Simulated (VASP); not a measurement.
# ZnCu: X-ray absorption with a core hole, part 2 of 3

Aim: an X-ray absorption edge of ZnCu by the supercell core-hole method. The cell has space group Pm-3m. The start is a cell from a database of measured crystal structures.

VASP 6.6.1, plane waves and PAW; the level of theory is named at each step.

Still holding for the runs below: The k-mesh is coarse for a metal.

So far: Set-up; Supercell without a hole.

## Step 3: K edge, Wyckoff site Zn b, full hole, excited electron kept

This step: supercell core-hole method, PBE, full hole, excited electron kept; plane waves and PAW (Zn, Zn, Cu) (VASP 6.6.1).

One core electron of the first atom, a species of its own in POSCAR, is moved to the lowest empty state, so the cell stays neutral. NBANDS covers the range above the edge.

Contents of INCAR:

```
SYSTEM = ZnCu
PREC = Accurate
ENCUT = 400
EDIFF = 1E-06
NELM = 100
ISMEAR = 0
SIGMA = 0.05
LREAL = .FALSE.
ALGO = Normal
GGA = PE
NBANDS = 216
LASPH = .TRUE.
LWAVE = .FALSE.
LCHARG = .FALSE.
KPAR = 2
ICORELEVEL = 2
CLNT = 1
CLN = 1
CLL = 0
CLZ = 1
CH_LSPEC = .TRUE.
CH_NEDOS = 1500
CH_SIGMA = 1
```

Contents of POSCAR:

```
ZnCu
1.0
    5.8900000000      0.0000000000      0.0000000000
    0.0000000000      5.8900000000      0.0000000000
    0.0000000000      0.0000000000      5.8900000000
Zn Zn Cu
1 7 8
Direct
    0.2500000000      0.2500000000      0.2500000000
    0.2500000000      0.2500000000      0.7500000000
    0.2500000000      0.7500000000      0.2500000000
    0.2500000000      0.7500000000      0.7500000000
    0.7500000000      0.2500000000      0.2500000000
    0.7500000000      0.2500000000      0.7500000000
    0.7500000000      0.7500000000      0.2500000000
    0.7500000000      0.7500000000      0.7500000000
    0.0000000000      0.0000000000      0.0000000000
    0.0000000000      0.0000000000      0.5000000000
    0.0000000000      0.5000000000      0.0000000000
    0.0000000000      0.5000000000      0.5000000000
    0.5000000000      0.0000000000      0.0000000000
    0.5000000000      0.0000000000      0.5000000000
    0.5000000000      0.5000000000      0.0000000000
    0.5000000000      0.5000000000      0.5000000000
```

Contents of KPOINTS:

```
Automatic mesh
0
Gamma
3 3 3
0 0 0
```

The projector-augmented-wave data sets are Zn, Zn and Cu (PBE family, release 64).

Command:

```
$ mpirun -np 8 vasp_std
```

Log:

```text
[banner, memory and clock lines left out]
running    8 mpi-ranks, on    1 nodes
 distrk:  each k-point on    4 cores,    2 groups
 distr:  one band on    1 cores,    4 groups

 POSCAR found type information on POSCAR ZnZnCu
 POSCAR found :  3 types and      16 ions
|                                                                             |
|           W    W    AA    RRRRR   N    N  II  N    N   GGGG   !!!           |
|           W    W   A  A   R    R  NN   N  II  NN   N  G    G  !!!           |
|           W    W  A    A  R    R  N N  N  II  N N  N  G       !!!           |
|           W WW W  AAAAAA  RRRRR   N  N N  II  N  N N  G  GGG   !            |
|           WW  WW  A    A  R   R   N   NN  II  N   NN  G    G                |
|           W    W  A    A  R    R  N    N  II  N    N   GGGG   !!!           |
|                                                                             |
|     For optimal performance we recommend to set                             |
|       NCORE = 2 up to number-of-cores-per-socket                            |
|     NCORE specifies how many cores store one orbital (NPAR=cpu/NCORE).      |
|     This setting can greatly improve the performance of VASP for DFT.       |
|     The default, NCORE=1 might be grossly inefficient on modern             |
|     multi-core architectures or massively parallel machines. Do your        |
|     Unfortunately you need to use the default for GW and RPA                |
|     calculations (for HF NCORE is supported but not extensively tested      |
|     yet).                                                                   |
|                                                                             |

 LDA part: xc-table for (Slater+PW92), standard interpolation
 POSCAR, INCAR and KPOINTS ok, starting setup
 FFT: planning ... GRIDC
 FFT: planning ... GRID_SOFT
 FFT: planning ... GRID
 WAVECAR not read
 entering main loop
       N       E                     dE             d eps       ncg     rms          rms(c)
DAV:   1     0.132260625191E+04    0.13226E+04   -0.43159E+04  1768   0.125E+03
DAV:   2     0.986117021002E+02   -0.12240E+04   -0.10756E+04  1728   0.275E+02
DAV:   3    -0.174908238996E+03   -0.27352E+03   -0.24898E+03  1800   0.126E+02
DAV:   4    -0.191186505755E+03   -0.16278E+02   -0.16029E+02  1976   0.360E+01
DAV:   5    -0.191373169839E+03   -0.18666E+00   -0.18654E+00  1976   0.438E+00    0.480E+01
DAV:   6    -0.189865662413E+03    0.15075E+01   -0.26337E+01  2424   0.618E+01    0.230E+01
DAV:   7    -0.181885275166E+03    0.79804E+01   -0.12264E+01  2256   0.706E+01    0.139E+01
DAV:   8    -0.181427244507E+03    0.45803E+00   -0.70959E-01  2688   0.655E+00    0.282E+00
DAV:   9    -0.181390743626E+03    0.36501E-01   -0.12381E-01  2504   0.175E+00    0.887E-01
DAV:  10    -0.181385580240E+03    0.51634E-02   -0.13644E-02  2128   0.101E+00    0.213E-01
DAV:  11    -0.181385575911E+03    0.43292E-05   -0.55903E-03  1912   0.542E-01    0.717E-02
DAV:  12    -0.181385619229E+03   -0.43318E-04   -0.85045E-04  2256   0.130E-01    0.280E-02
DAV:  13    -0.181385632036E+03   -0.12807E-04   -0.19276E-04  2000   0.711E-02    0.190E-02
DAV:  14    -0.181385630524E+03    0.15114E-05   -0.26362E-05  2184   0.355E-02    0.102E-02
DAV:  15    -0.181385629763E+03    0.76140E-06   -0.36479E-06  1664   0.120E-02
   1 F= -.18138563E+03 E0= -.18137901E+03  d E =-.132370E-01
 Starting Core_Hole_Spec
 Ending Core_Hole_Spec
```

Elapsed: 57 s, on 8 MPI ranks of AMD EPYC 7R43, shared host; peak memory 1.2 GiB.

OUTCAR, selected parts (step 3):

```text
 Found      4 irreducible k-points:

   k-points           NKPTS =      4   k-points in BZ     NKDIM =      4   number of bands    NBANDS=    216

   NELECT =     185.0000    total number of electrons

 the core state eigenenergies are
   1-  1s  -9928.7119  2s  -1254.4804  2p  -1118.2490  3s   -140.2052  3p    -94.1221

   2-  1s  -9516.2857  2s  -1149.8475  2p   -995.5002  3s   -120.7505  3p    -74.9037

   3-  1s  -9516.2857  2s  -1149.8475  2p   -995.5002  3s   -120.7505  3p    -74.9037

   4-  1s  -9516.2575  2s  -1149.8193  2p   -995.4723  3s   -120.7092  3p    -74.8615

   5-  1s  -9516.2857  2s  -1149.8475  2p   -995.5002  3s   -120.7505  3p    -74.9037

   6-  1s  -9516.2575  2s  -1149.8193  2p   -995.4723  3s   -120.7092  3p    -74.8615

   7-  1s  -9516.2575  2s  -1149.8193  2p   -995.4723  3s   -120.7092  3p    -74.8615

   8-  1s  -9516.1828  2s  -1149.7478  2p   -995.4006  3s   -120.6320  3p    -74.7839

   9-  1s  -8843.6172  2s  -1055.9149  2p   -910.3789  3s   -107.4857  3p    -64.8513

  10-  1s  -8843.6172  2s  -1055.9149  2p   -910.3789  3s   -107.4857  3p    -64.8513

  11-  1s  -8843.6172  2s  -1055.9149  2p   -910.3789  3s   -107.4857  3p    -64.8513

  12-  1s  -8843.6172  2s  -1055.9149  2p   -910.3789  3s   -107.4857  3p    -64.8513

  13-  1s  -8843.6172  2s  -1055.9149  2p   -910.3789  3s   -107.4857  3p    -64.8513

  14-  1s  -8843.6172  2s  -1055.9149  2p   -910.3789  3s   -107.4857  3p    -64.8513

  15-  1s  -8843.6172  2s  -1055.9149  2p   -910.3789  3s   -107.4857  3p    -64.8513

  16-  1s  -8843.6172  2s  -1055.9149  2p   -910.3789  3s   -107.4857  3p    -64.8513

 E-fermi :   5.4942

 k-point     1 :       0.0000    0.0000    0.0000
  band No.  band energies     occupation
    ...
     89       3.6086      2.00000
     90       3.6086      2.00000
     91       3.7240      2.00000
     92       3.7240      2.00000
     93       3.7240      2.00000
     94       6.6704      0.00000
     95       7.3290      0.00000
     96       7.3290      0.00000
     97       7.5529      0.00000
     98       7.5529      0.00000
    ...

 k-point     2 :       0.3333    0.0000    0.0000
  band No.  band energies     occupation
    ...
     89       3.6487      2.00000
     90       3.6487      2.00000
     91       4.7271      2.00000
     92       4.8216      2.00000
     93       4.8216      2.00000
     94       7.0105      0.00000
     95       7.0105      0.00000
     96       7.1647      0.00000
     97       7.7533      0.00000
     98       7.9396      0.00000
    ...

  Total        4.0052227      4.0052227      4.0052227     -0.0000000     -0.0000000     -0.0000000
  in kB       31.4044629     31.4044629     31.4044629     -0.0000000     -0.0000000     -0.0000000
  external PRESSURE =      31.4044629 kB  Pullay stress =       0.0000000 kB

 POSITION                                       TOTAL-FORCE (eV/Angst)
 -----------------------------------------------------------------------------------
      1.47250      1.47250      1.47250        -0.000000     -0.000000      0.000000
      1.47250      1.47250      4.41750        -0.000000     -0.000000      0.000000
      1.47250      4.41750      1.47250        -0.000000     -0.000000      0.000000
      1.47250      4.41750      4.41750        -0.000000     -0.000000      0.000000
      4.41750      1.47250      1.47250        -0.000000     -0.000000      0.000000
      4.41750      1.47250      4.41750        -0.000000     -0.000000     -0.000000
      4.41750      4.41750      1.47250        -0.000000     -0.000000     -0.000000
      4.41750      4.41750      4.41750        -0.000000     -0.000000     -0.000000
      0.00000      0.00000      0.00000         0.009614      0.009614      0.009614
      0.00000      0.00000      2.94500         0.009614      0.009614     -0.009614
      0.00000      2.94500      0.00000         0.009614     -0.009614      0.009614
      0.00000      2.94500      2.94500         0.009614     -0.009614     -0.009614
      2.94500      0.00000      0.00000        -0.009614      0.009614      0.009614
      2.94500      0.00000      2.94500        -0.009614      0.009614     -0.009614
      2.94500      2.94500      0.00000        -0.009614     -0.009614      0.009614
      2.94500      2.94500      2.94500        -0.009614     -0.009614     -0.009614
 -----------------------------------------------------------------------------------
    total drift:                               -0.000000      0.000000      0.000000

  FREE ENERGIE OF THE ION-ELECTRON SYSTEM (eV)
  ---------------------------------------------------
  free  energy   TOTEN  =      -181.3856297630 eV

  energy  without entropy=     -181.3723927265  energy(sigma->0) =     -181.37901124

[... 8 parts as in an earlier step ...]

[... 2 further parts left out ...]
```

This run has no spin polarisation.

Numbers from this step:

```yaml
free_energy_toten: -181.3856 eV
energy_at_zero_smearing: -181.3790 eV
fermi_energy: 5.494 eV
pressure: 3.140 GPa
```

Smoothed further by a Gaussian, to a width of roughly 2 to 2.4 eV in all; heights scale with one over the cell volume; the energy axis is the program's own, and the fall at its high end is where NBANDS ends. Imaginary dielectric function times 10^5, xx against photon energy; read off at these points:

| photon energy (eV) | imaginary dielectric function times 10^5, xx |
| --- | --- |
| 9525.7 | 0 |
| 9527.1 | 2.4e-5 |
| 9528.5 | 8.8e-4 |
| 9530.5 | 0.00953 |
| 9531.9 | 0.0118 |
| 9533.2 | 0.0206 |
| 9534.6 | 0.0303 |
| 9536.6 | 0.0353 |
| 9538.0 | 0.0426 |
| 9539.3 | 0.0346 |
| 9540.7 | 0.0301 |
| 9542.0 | 0.0382 |
| 9542.7 | 0.0339 |
| 9544.1 | 0.0265 |
| 9545.4 | 0.0394 |
| 9546.1 | 0.0457 |
| 9546.8 | 0.0441 |
| 9548.8 | 0.0153 |
| 9550.2 | 0.0155 |
| 9551.5 | 0.0224 |
| 9552.9 | 0.0269 |
| 9555.0 | 0.0256 |
| 9556.3 | 0.0269 |
| 9557.7 | 0.0205 |
| 9559.0 | 0.0199 |
| 9561.1 | 0.0336 |
| 9561.8 | 0.0348 |
| 9562.4 | 0.0327 |
| 9563.8 | 0.0251 |
| 9565.1 | 0.0124 |
| 9567.2 | 5.2e-4 |
| 9568.5 | 1.0e-5 |
| 9569.9 | 0 |

The smoothed xx curve reaches a tenth of its top at about 9529 eV.

## Step 4: K edge, Wyckoff site Zn b, no hole

This step: supercell core-hole method, PBE, no hole; plane waves and PAW (Zn, Zn, Cu) (VASP 6.6.1).

With CLZ = 0 the final states feel no hole, which shows what the hole does. NBANDS covers the range above the edge.

INCAR: that of step 3 with these lines changed.

```diff
@@ -19,3 +19,3 @@
 CLL = 0
-CLZ = 1
+CLZ = 0
 CH_LSPEC = .TRUE.
```

POSCAR is that of step 3.

KPOINTS is that of step 3.

Command:

```
$ mpirun -np 8 vasp_std
```

Log:

```text
[banner, memory and clock lines left out]
running    8 mpi-ranks, on    1 nodes
 distrk:  each k-point on    4 cores,    2 groups
 distr:  one band on    1 cores,    4 groups

 POSCAR found type information on POSCAR ZnZnCu
 POSCAR found :  3 types and      16 ions
 [... a notice as in an earlier step ...]

 LDA part: xc-table for (Slater+PW92), standard interpolation
 POSCAR, INCAR and KPOINTS ok, starting setup
 FFT: planning ... GRIDC
 FFT: planning ... GRID_SOFT
 FFT: planning ... GRID
 WAVECAR not read
 entering main loop
       N       E                     dE             d eps       ncg     rms          rms(c)
DAV:   1     0.145737130383E+04    0.14574E+04   -0.42634E+04  1768   0.122E+03
DAV:   2     0.244197927928E+03   -0.12132E+04   -0.10645E+04  1728   0.267E+02
DAV:   3    -0.315234269804E+02   -0.27572E+03   -0.25114E+03  1784   0.126E+02
DAV:   4    -0.481846587682E+02   -0.16661E+02   -0.16421E+02  1992   0.363E+01
DAV:   5    -0.483686674485E+02   -0.18401E+00   -0.18390E+00  1976   0.433E+00    0.274E+01
DAV:   6    -0.477336589396E+02    0.63501E+00   -0.25908E+01  2392   0.610E+01    0.181E+01
DAV:   7    -0.395032152388E+02    0.82304E+01   -0.90666E+00  2200   0.613E+01    0.655E+00
DAV:   8    -0.394680330015E+02    0.35182E-01   -0.59238E-01  2280   0.312E+00    0.361E+00
DAV:   9    -0.393973761258E+02    0.70657E-01   -0.36364E-02  2448   0.172E+00    0.265E-01
DAV:  10    -0.393969639902E+02    0.41214E-03   -0.43938E-03  2688   0.410E-01    0.998E-02
DAV:  11    -0.393970859188E+02   -0.12193E-03   -0.12225E-03  1984   0.247E-01    0.542E-02
DAV:  12    -0.393970571377E+02    0.28781E-04   -0.14799E-04  1992   0.112E-01    0.172E-02
DAV:  13    -0.393970580521E+02   -0.91433E-06   -0.37611E-05  1976   0.219E-02    0.141E-02
DAV:  14    -0.393970532662E+02    0.47859E-05   -0.41866E-06  1976   0.258E-02    0.269E-03
DAV:  15    -0.393970531734E+02    0.92779E-07   -0.65589E-07  1048   0.537E-03
   1 F= -.39397053E+02 E0= -.39389596E+02  d E =-.149138E-01
 Starting Core_Hole_Spec
 Ending Core_Hole_Spec
```

Wall time 57 s (8 MPI ranks); peak memory 1.2 GiB.

(Part 2 of 3 ends here.)

[Lines on the potential files, build, host, timing and source positions are cut from VASP's logs without a mark.]

[Logs are printed without paths, hosts, clocks, repeated set-up lines and the standing remarks that a program may print on its own settings, such as how far it seeks lower states.]

[Hosts, paths, dates, database ids (printed as entryN), source tags and the programs' standing remarks are cut or masked in the printed files.]
